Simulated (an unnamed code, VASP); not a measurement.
# InH3O3 (R-3) in two plane-wave programs, part 2 of 3

Aim: how closely do two programs agree when they are given the same cell, functional and k mesh? Of the first pair: The structure shown is the start of the unnamed-code relaxation below; VASP solves that cell, so the two are compared at the walk's first step.

VASP 6.6.1 and the unnamed code.

So far: The starting structure; the unnamed code: relaxation, r2SCAN.

### 3. VASP: single point, r2SCAN, start cell, pair 1

Level of this step: r2SCAN; plane waves and PAW (In_d, H, O) (VASP).

The same cell, functional, mesh and smearing now go to VASP, with its own data sets.

Lines of VASP's logs that name or quote its potential files are left out.

Input file INCAR:

```
SYSTEM = InH3O3
PREC = Accurate
ENCUT = 580
EDIFF = 1E-06
NELM = 120
ISMEAR = -1
SIGMA = 0.01
LREAL = .FALSE.
ALGO = Normal
METAGGA = R2SCAN
LASPH = .TRUE.
NBANDS = 88
LORBIT = 11
LWAVE = .FALSE.
LCHARG = .FALSE.
ISIF = 2
GGA_COMPAT = .FALSE.
EFERMI = MIDGAP
LMIXTAU = .TRUE.
KPAR = 4
```

Input file POSCAR:

```
InH3O3
1.0
    5.6493110000      3.2616310000      2.2805950000
   -5.6493110000      3.2616310000      2.2805950000
    0.0000000000     -6.5232630000      2.2805950000
In H O
4 12 12
Direct
    0.0000000442      1.0000000000      0.4999999234
    0.5000000442      1.0000000000      0.9999999234
    0.0000000442      0.5000000000      0.9999999234
    0.5000000442      0.5000000000      0.4999999234
    0.8259619377      0.2769149223      0.4517391178
    0.1740381507      0.7230850777      0.5482607290
    0.0428888008      0.3570941273      0.3137516132
    0.9571112877      0.6429058727      0.6862482336
    0.2769149665      0.4517391944      0.8259618169
    0.7230851219      0.5482608056      0.1740380299
    0.3570941715      0.3137516898      0.0428886799
    0.6429059169      0.6862483102      0.9571111668
    0.4517392386      0.8259618935      0.2769148457
    0.5482608498      0.1740381065      0.7230850011
    0.3137517340      0.0428887565      0.3570940507
    0.6862483544      0.9571112434      0.6429057961
    0.8314941000      0.1599725223      0.3262414434
    0.1685059884      0.8400274777      0.6737584034
    0.1669510035      0.4867279518      0.3179781895
    0.8330490849      0.5132720482      0.6820216573
    0.1599725665      0.3262415200      0.8314939792
    0.8400275219      0.6737584800      0.1685058676
    0.4867279960      0.3179782661      0.1669508827
    0.5132720924      0.6820217339      0.8330489641
    0.3262415642      0.8314940558      0.1599724457
    0.6737585242      0.1685059442      0.8400274011
    0.3179783103      0.1669509593      0.4867278752
    0.6820217781      0.8330490407      0.5132719716
```

Input file KPOINTS:

```
Automatic mesh
0
Gamma
5 5 5
0 0 0
```

PAW data sets: In_d, H and O (PBE family, release 64).

On the command line:

```bash
$ mpirun -np 4 vasp_std
```

Numbers of over 12 decimals in the logs are rounded to 6 here.

Log:

```text
[banner, memory and clock lines left out]
running    4 mpi-ranks, on    1 nodes
 distrk:  each k-point on    1 cores,    4 groups
 distr:  one band on    1 cores,    1 groups

 POSCAR found type information on POSCAR InH O
 POSCAR found :  3 types and      28 ions
|                                                                             |
|               ----> ADVICE to this user running VASP <----                  |
|                                                                             |
|     You have a (more or less) 'large supercell' and for larger cells it     |
|     might be more efficient to use real-space projection operators.         |
|     Therefore, try LREAL= Auto in the INCAR file.                           |
|     Mind: For very accurate calculation, you might also keep the            |
|     reciprocal projection scheme (i.e. LREAL=.FALSE.).                      |
|                                                                             |

|                                                                             |
|               ----> ADVICE to this user running VASP <----                  |
|                                                                             |
|     You enforced a specific xc type in the INCAR file but a different       |
|     [... a line on the potential file left out ...]
|     I HOPE YOU KNOW WHAT YOU ARE DOING!                                     |
|                                                                             |

 LDA part: xc-table for (None), standard interpolation
 POSCAR, INCAR and KPOINTS ok, starting setup
 FFT: planning ... GRIDC
 FFT: planning ... GRID_SOFT
 FFT: planning ... GRID
 WAVECAR not read
 entering main loop
       N       E                     dE             d eps       ncg     rms          rms(c)
DAV:   1     0.199359341467E+04    0.19936E+04   -0.66822E+04  4120   0.207E+03
DAV:   2     0.164144347614E+03   -0.18294E+04   -0.17169E+04  4376   0.606E+02
DAV:   3    -0.258486048718E+03   -0.42263E+03   -0.40799E+03  4328   0.266E+02
DAV:   4    -0.296511845429E+03   -0.38026E+02   -0.37570E+02  5568   0.854E+01
DAV:   5    -0.297554379197E+03   -0.10425E+01   -0.10386E+01  5256   0.149E+01    0.305E+01
DAV:   6    -0.254007853978E+03    0.43547E+02   -0.40385E+01  6000   0.633E+01    0.224E+01
DAV:   7    -0.238419201001E+03    0.15589E+02   -0.70840E+00  5448   0.127E+01    0.624E+00
DAV:   8    -0.240888669597E+03   -0.24695E+01   -0.33353E+00  4400   0.886E+00    0.437E+00
DAV:   9    -0.240548093137E+03    0.34058E+00   -0.17635E+00  4408   0.757E+00    0.110E+00
DAV:  10    -0.241886567365E+03   -0.13385E+01   -0.97342E-01  4344   0.534E+00    0.425E-01
DAV:  11    -0.241963181602E+03   -0.76614E-01   -0.41909E-02  4824   0.102E+00    0.298E-01
DAV:  12    -0.241909734117E+03    0.53447E-01   -0.74572E-02  4344   0.158E+00    0.119E-01
DAV:  13    -0.241970713398E+03   -0.60979E-01   -0.50858E-02  4384   0.129E+00    0.883E-02
DAV:  14    -0.241975731273E+03   -0.50179E-02   -0.16378E-03  4400   0.213E-01    0.592E-02
DAV:  15    -0.241975935159E+03   -0.20389E-03   -0.10165E-03  4464   0.165E-01    0.723E-02
DAV:  16    -0.241976297786E+03   -0.36263E-03   -0.43377E-04  4400   0.110E-01    0.148E-02
DAV:  17    -0.241976430025E+03   -0.13224E-03   -0.76356E-05  4944   0.510E-02    0.629E-03
DAV:  18    -0.241976413602E+03    0.16423E-04   -0.21789E-05  5200   0.283E-02    0.103E-02
DAV:  19    -0.241976423631E+03   -0.10029E-04   -0.41150E-06  4224   0.130E-02    0.601E-03
DAV:  20    -0.241976435892E+03   -0.12261E-04   -0.30260E-06  3672   0.934E-03    0.215E-03
DAV:  21    -0.241976445302E+03   -0.94099E-05   -0.31296E-06  3688   0.976E-03    0.134E-03
DAV:  22    -0.241976445570E+03   -0.26778E-06   -0.70412E-07  2936   0.544E-03
   1 F= -.24197645E+03 E0= -.24197645E+03  d E =0.000000E+00
```

From OUTCAR (step 3):

```text
ion  position               nearest neighbor table
   1  0.000  0.000  0.500-  27 2.16  28 2.16  22 2.17  21 2.17  17 2.20  18 2.20   4 3.98   4 3.98
                             2 3.98   3 3.98   2 3.98   3 3.98
   2  0.500  0.000  1.000-  24 2.16  23 2.16  18 2.17  17 2.17  26 2.20  25 2.20   3 3.98   3 3.98
                             4 3.98   4 3.98   1 3.98   1 3.98
   3  0.000  0.500  1.000-  20 2.16  19 2.16  25 2.17  26 2.17  21 2.20  22 2.20   2 3.98   2 3.98
                             4 3.98   1 3.98   4 3.98   1 3.98
   4  0.500  0.500  0.500-  28 2.17  27 2.17  19 2.17  20 2.17  23 2.17  24 2.17   1 3.98   1 3.98
                             3 3.98   2 3.98   3 3.98   2 3.98
   5  0.826  0.277  0.452-  17 0.99
   6  0.174  0.723  0.548-  18 0.99
   7  0.043  0.357  0.314-  19 0.99
   8  0.957  0.643  0.686-  20 0.99
   9  0.277  0.452  0.826-  21 0.99
  10  0.723  0.548  0.174-  22 0.99
  11  0.357  0.314  0.043-  23 0.99
  12  0.643  0.686  0.957-  24 0.99
  13  0.452  0.826  0.277-  25 0.99
  14  0.548  0.174  0.723-  26 0.99
  15  0.314  0.043  0.357-  27 0.99
  16  0.686  0.957  0.643-  28 0.99
  17  0.831  0.160  0.326-   5 0.99   2 2.17   1 2.20
  18  0.169  0.840  0.674-   6 0.99   2 2.17   1 2.20
  19  0.167  0.487  0.318-   7 0.99   3 2.16   4 2.17
  20  0.833  0.513  0.682-   8 0.99   3 2.16   4 2.17
  21  0.160  0.326  0.831-   9 0.99   1 2.17   3 2.20
  22  0.840  0.674  0.169-  10 0.99   1 2.17   3 2.20
  23  0.487  0.318  0.167-  11 0.99   2 2.16   4 2.17
  24  0.513  0.682  0.833-  12 0.99   2 2.16   4 2.17
  25  0.326  0.831  0.160-  13 0.99   3 2.17   2 2.20
  26  0.674  0.169  0.840-  14 0.99   3 2.17   2 2.20
  27  0.318  0.167  0.487-  15 0.99   1 2.16   4 2.17
  28  0.682  0.833  0.513-  16 0.99   1 2.16   4 2.17

  LATTYP: Found a trigonal (rhomboedric) cell.
 ALAT       =     6.9104322384
 COS(alpha) =    -0.3366281338

 Subroutine GETGRP returns: Found  6 space group operations
 (whereof  6 operations were pure point group operations)

The static configuration has the point symmetry S_6 .

 Found     23 irreducible k-points:

   k-points           NKPTS =     23   k-points in BZ     NKDIM =     23   number of bands    NBANDS=     88

   dimension x,y,z NGX =    54 NGY =   54 NGZ =   54
   dimension x,y,z NGXF=   108 NGYF=  108 NGZF=  108

   ENCUT  =  580.0 eV  42.63 Ry    6.53 a.u.  13.57 13.57 13.57*2*pi/ulx,y,z

   NELECT =     136.0000    total number of electrons

 k-points in reciprocal lattice and weights: Automatic mesh
   0.00000000  0.00000000  0.00000000       0.008
   0.20000000  0.00000000 -0.00000000       0.048
   0.40000000 -0.00000000 -0.00000000       0.048
   0.20000000  0.20000000 -0.00000000       0.048
   0.40000000  0.20000000 -0.00000000       0.048
  -0.40000000  0.00000000 -0.20000000       0.048
  -0.40000000  0.20000000  0.00000000       0.048
   0.40000000 -0.00000000 -0.20000000       0.048
  -0.20000000  0.20000000  0.00000000       0.048
[...]
0.40000000  0.40000000  0.40000000       0.016
  -0.40000000  0.40000000  0.40000000       0.048

 average (electrostatic) potential at core
       1-102.2903       2-102.2903       3-102.2903       4-102.1407       5 -37.7248
       6 -37.7248       7 -37.5102       8 -37.5102       9 -37.7248      10 -37.7248
      11 -37.5102      12 -37.5102      13 -37.7248      14 -37.7248      15 -37.5102
      16 -37.5101      17 -75.6182      18 -75.6181      19 -75.4192      20 -75.4192
      21 -75.6181      22 -75.6182      23 -75.4192      24 -75.4192      25 -75.6181
      26 -75.6181      27 -75.4192      28 -75.4192

 E-fermi :   3.1661

 k-point     1 :       0.0000    0.0000    0.0000
  band No.  band energies     occupation
    ...
     64       1.0775      2.00000
     65       1.0775      2.00000
     66       1.2057      2.00000
     67       1.2794      2.00000
     68       1.2794      2.00000
     69       4.9531      0.00000
     70       9.2963      0.00000
     71       9.2963      0.00000
     72       9.5374      0.00000
     73      10.0048      0.00000
    ...

 k-point     2 :       0.2000    0.0000   -0.0000
  band No.  band energies     occupation
    ...
     64       0.9973      2.00000
     65       1.0336      2.00000
     66       1.1216      2.00000
     67       1.1345      2.00000
     68       1.2581      2.00000
     69       5.4414      0.00000
     70       8.7919      0.00000
     71       9.0944      0.00000
     72       9.2558      0.00000
     73       9.7557      0.00000
    ...

 k-point     3 :       0.4000   -0.0000   -0.0000
  band No.  band energies     occupation
    ...
     64       0.8065      2.00000
     65       0.9560      2.00000
     66       0.9737      2.00000
     67       1.1403      2.00000
     68       1.2441      2.00000
     69       6.5229      0.00000
     70       7.7285      0.00000
     71       8.8929      0.00000
     72       9.0172      0.00000
     73       9.6285      0.00000
    ...

  Total        0.0253007      0.0253007      0.1186342      0.0000329     -0.0000000      0.0000000
  in kB        0.1607730      0.1607730      0.7538599      0.0002094     -0.0000001      0.0000000
  external PRESSURE =       0.3584686 kB  Pullay stress =       0.0000000 kB

  energy-cutoff  :      580.00
  volume of cell :      252.13
      direct lattice vectors                 reciprocal lattice vectors
     5.649311000  3.261631000  2.280595000     0.088506368  0.051099174  0.146160695
    -5.649311000  3.261631000  2.280595000    -0.088506368  0.051099174  0.146160695
     0.000000000 -6.523263000  2.280595000     0.000000000 -0.102198348  0.146160673

 POSITION                                       TOTAL-FORCE (eV/Angst)
 -----------------------------------------------------------------------------------
      0.00000     -3.26163      1.14030         0.000000     -0.000000     -0.000000
      2.82466     -4.89245      3.42089         0.000000     -0.000000     -0.000000
     -2.82466     -4.89245      3.42089         0.000000     -0.000000     -0.000000
      0.00000      0.00000      3.42089         0.000000     -0.000000     -0.000000
      3.10174      0.65036      3.54545        -0.004982      0.002589      0.006618
     -3.10174     -0.65036      3.29634         0.004982     -0.002589     -0.006618
     -1.77504     -0.74209      1.62774         0.008689     -0.007256     -0.018689
      1.77504      0.74209      5.21405        -0.008689      0.007256      0.018689
     -0.98764     -3.01137      3.54545         0.004733      0.003020      0.006618
      0.98764      3.01137      3.29634        -0.004733     -0.003020     -0.006618
      0.24486      1.90828      1.62774        -0.010628     -0.003897     -0.018689
     -0.24485     -1.90828      5.21405         0.010628      0.003897      0.018689
     -2.11410      2.36100      3.54545         0.000249     -0.005609      0.006618
      2.11410     -2.36100      3.29634        -0.000249      0.005609     -0.006618
      1.53019     -1.16619      1.62774         0.001939      0.011153     -0.018689
     -1.53019      1.16619      5.21405        -0.001939     -0.011153      0.018689
      3.79363      1.10564      3.00516         0.020229      0.011798      0.003739
     -3.79363     -1.10564      3.83663        -0.020229     -0.011798     -0.003739
     -1.80652      0.05780      2.21596        -0.009268      0.001767      0.006077
      1.80652     -0.05780      4.62583         0.009268     -0.001767     -0.006077
     -0.93931     -3.83820      3.00516         0.000103     -0.023418      0.003739
      0.93931      3.83820      3.83663        -0.000103      0.023418     -0.003739
      0.95332      1.53559      2.21596         0.006164      0.007143      0.006077
     -0.95332     -1.53559      4.62583        -0.006164     -0.007143     -0.006077
     -2.85433      2.73256      3.00516        -0.020332      0.011620      0.003739
      2.85433     -2.73256      3.83663         0.020332     -0.011620     -0.003739
      0.85320     -1.59339      2.21596         0.003104     -0.008910      0.006077
     -0.85320      1.59339      4.62583        -0.003104      0.008910     -0.006077
 -----------------------------------------------------------------------------------
    total drift:                               -0.003958     -0.010206      0.001173

  FREE ENERGIE OF THE ION-ELECTRON SYSTEM (eV)
  ---------------------------------------------------
  free  energy   TOTEN  =      -241.9764455695 eV

  energy  without entropy=     -241.9764455695  energy(sigma->0) =     -241.97644557

 total charge
# of ion       s       p       d       tot
------------------------------------------
    1        0.599   0.644  10.078  11.320
    2        0.599   0.644  10.078  11.320
    3        0.599   0.644  10.078  11.320
    4        0.598   0.646  10.080  11.323
    5        0.584   0.133   0.000   0.717
    6        0.584   0.133   0.000   0.717
    7        0.578   0.137   0.000   0.715
    8        0.578   0.137   0.000   0.715
    9        0.584   0.133   0.000   0.717
   10        0.584   0.133   0.000   0.717
   11        0.578   0.137   0.000   0.715
   12        0.578   0.137   0.000   0.715
   13        0.584   0.133   0.000   0.717
   14        0.584   0.133   0.000   0.717
   15        0.578   0.137   0.000   0.715
   16        0.578   0.137   0.000   0.715
   17        1.558   3.594   0.000   5.152
   18        1.558   3.594   0.000   5.152
   19        1.557   3.592   0.000   5.149
   20        1.557   3.592   0.000   5.149
   21        1.558   3.594   0.000   5.152
   22        1.558   3.594   0.000   5.152
   23        1.557   3.592   0.000   5.149
   24        1.557   3.592   0.000   5.149
   25        1.558   3.594   0.000   5.152
   26        1.558   3.594   0.000   5.152
   27        1.557   3.592   0.000   5.149
   28        1.557   3.592   0.000   5.149
--------------------------------------------------
tot         28.057  47.310  40.313 115.680

[... 3 further parts left out ...]
```

The run ends at a pressure of 0.04 GPa, with forces up to 0.024 eV/Å.

### 4. Comparison

Known differences besides the potentials themselves: VASP keeps PBE cores, the unnamed code makes them for the functional; the cutoff is 500 eV in the unnamed code and 580 eV in VASP. Total energies have different zeros and are not compared.

The largest component of a force difference here is 123 meV/Å.

### 5. The unnamed code: relaxation, r2SCAN

This run makes the geometry at which the two programs are then compared. The cell compared in this pair holds 253.98 Å³, against 252.13 Å³ for the pair before.

The structure compared here is the end of the unnamed-code relaxation.

This is the run of step 2 again, met here at its other cell.

[end of part 2 of 3]

[Lines on the potential files, build, host, timing and source positions are cut from VASP's logs without a mark.]

[Logs are printed without paths, hosts, clocks, repeated set-up lines and the standing remarks that a program may print on its own settings, such as how far it seeks lower states.]

[Hosts, paths, dates, database ids (printed as entryN), source tags and the programs' standing remarks are cut or masked in the printed files.]

[VASP runs that did not converge can be left out without a line of their own.]
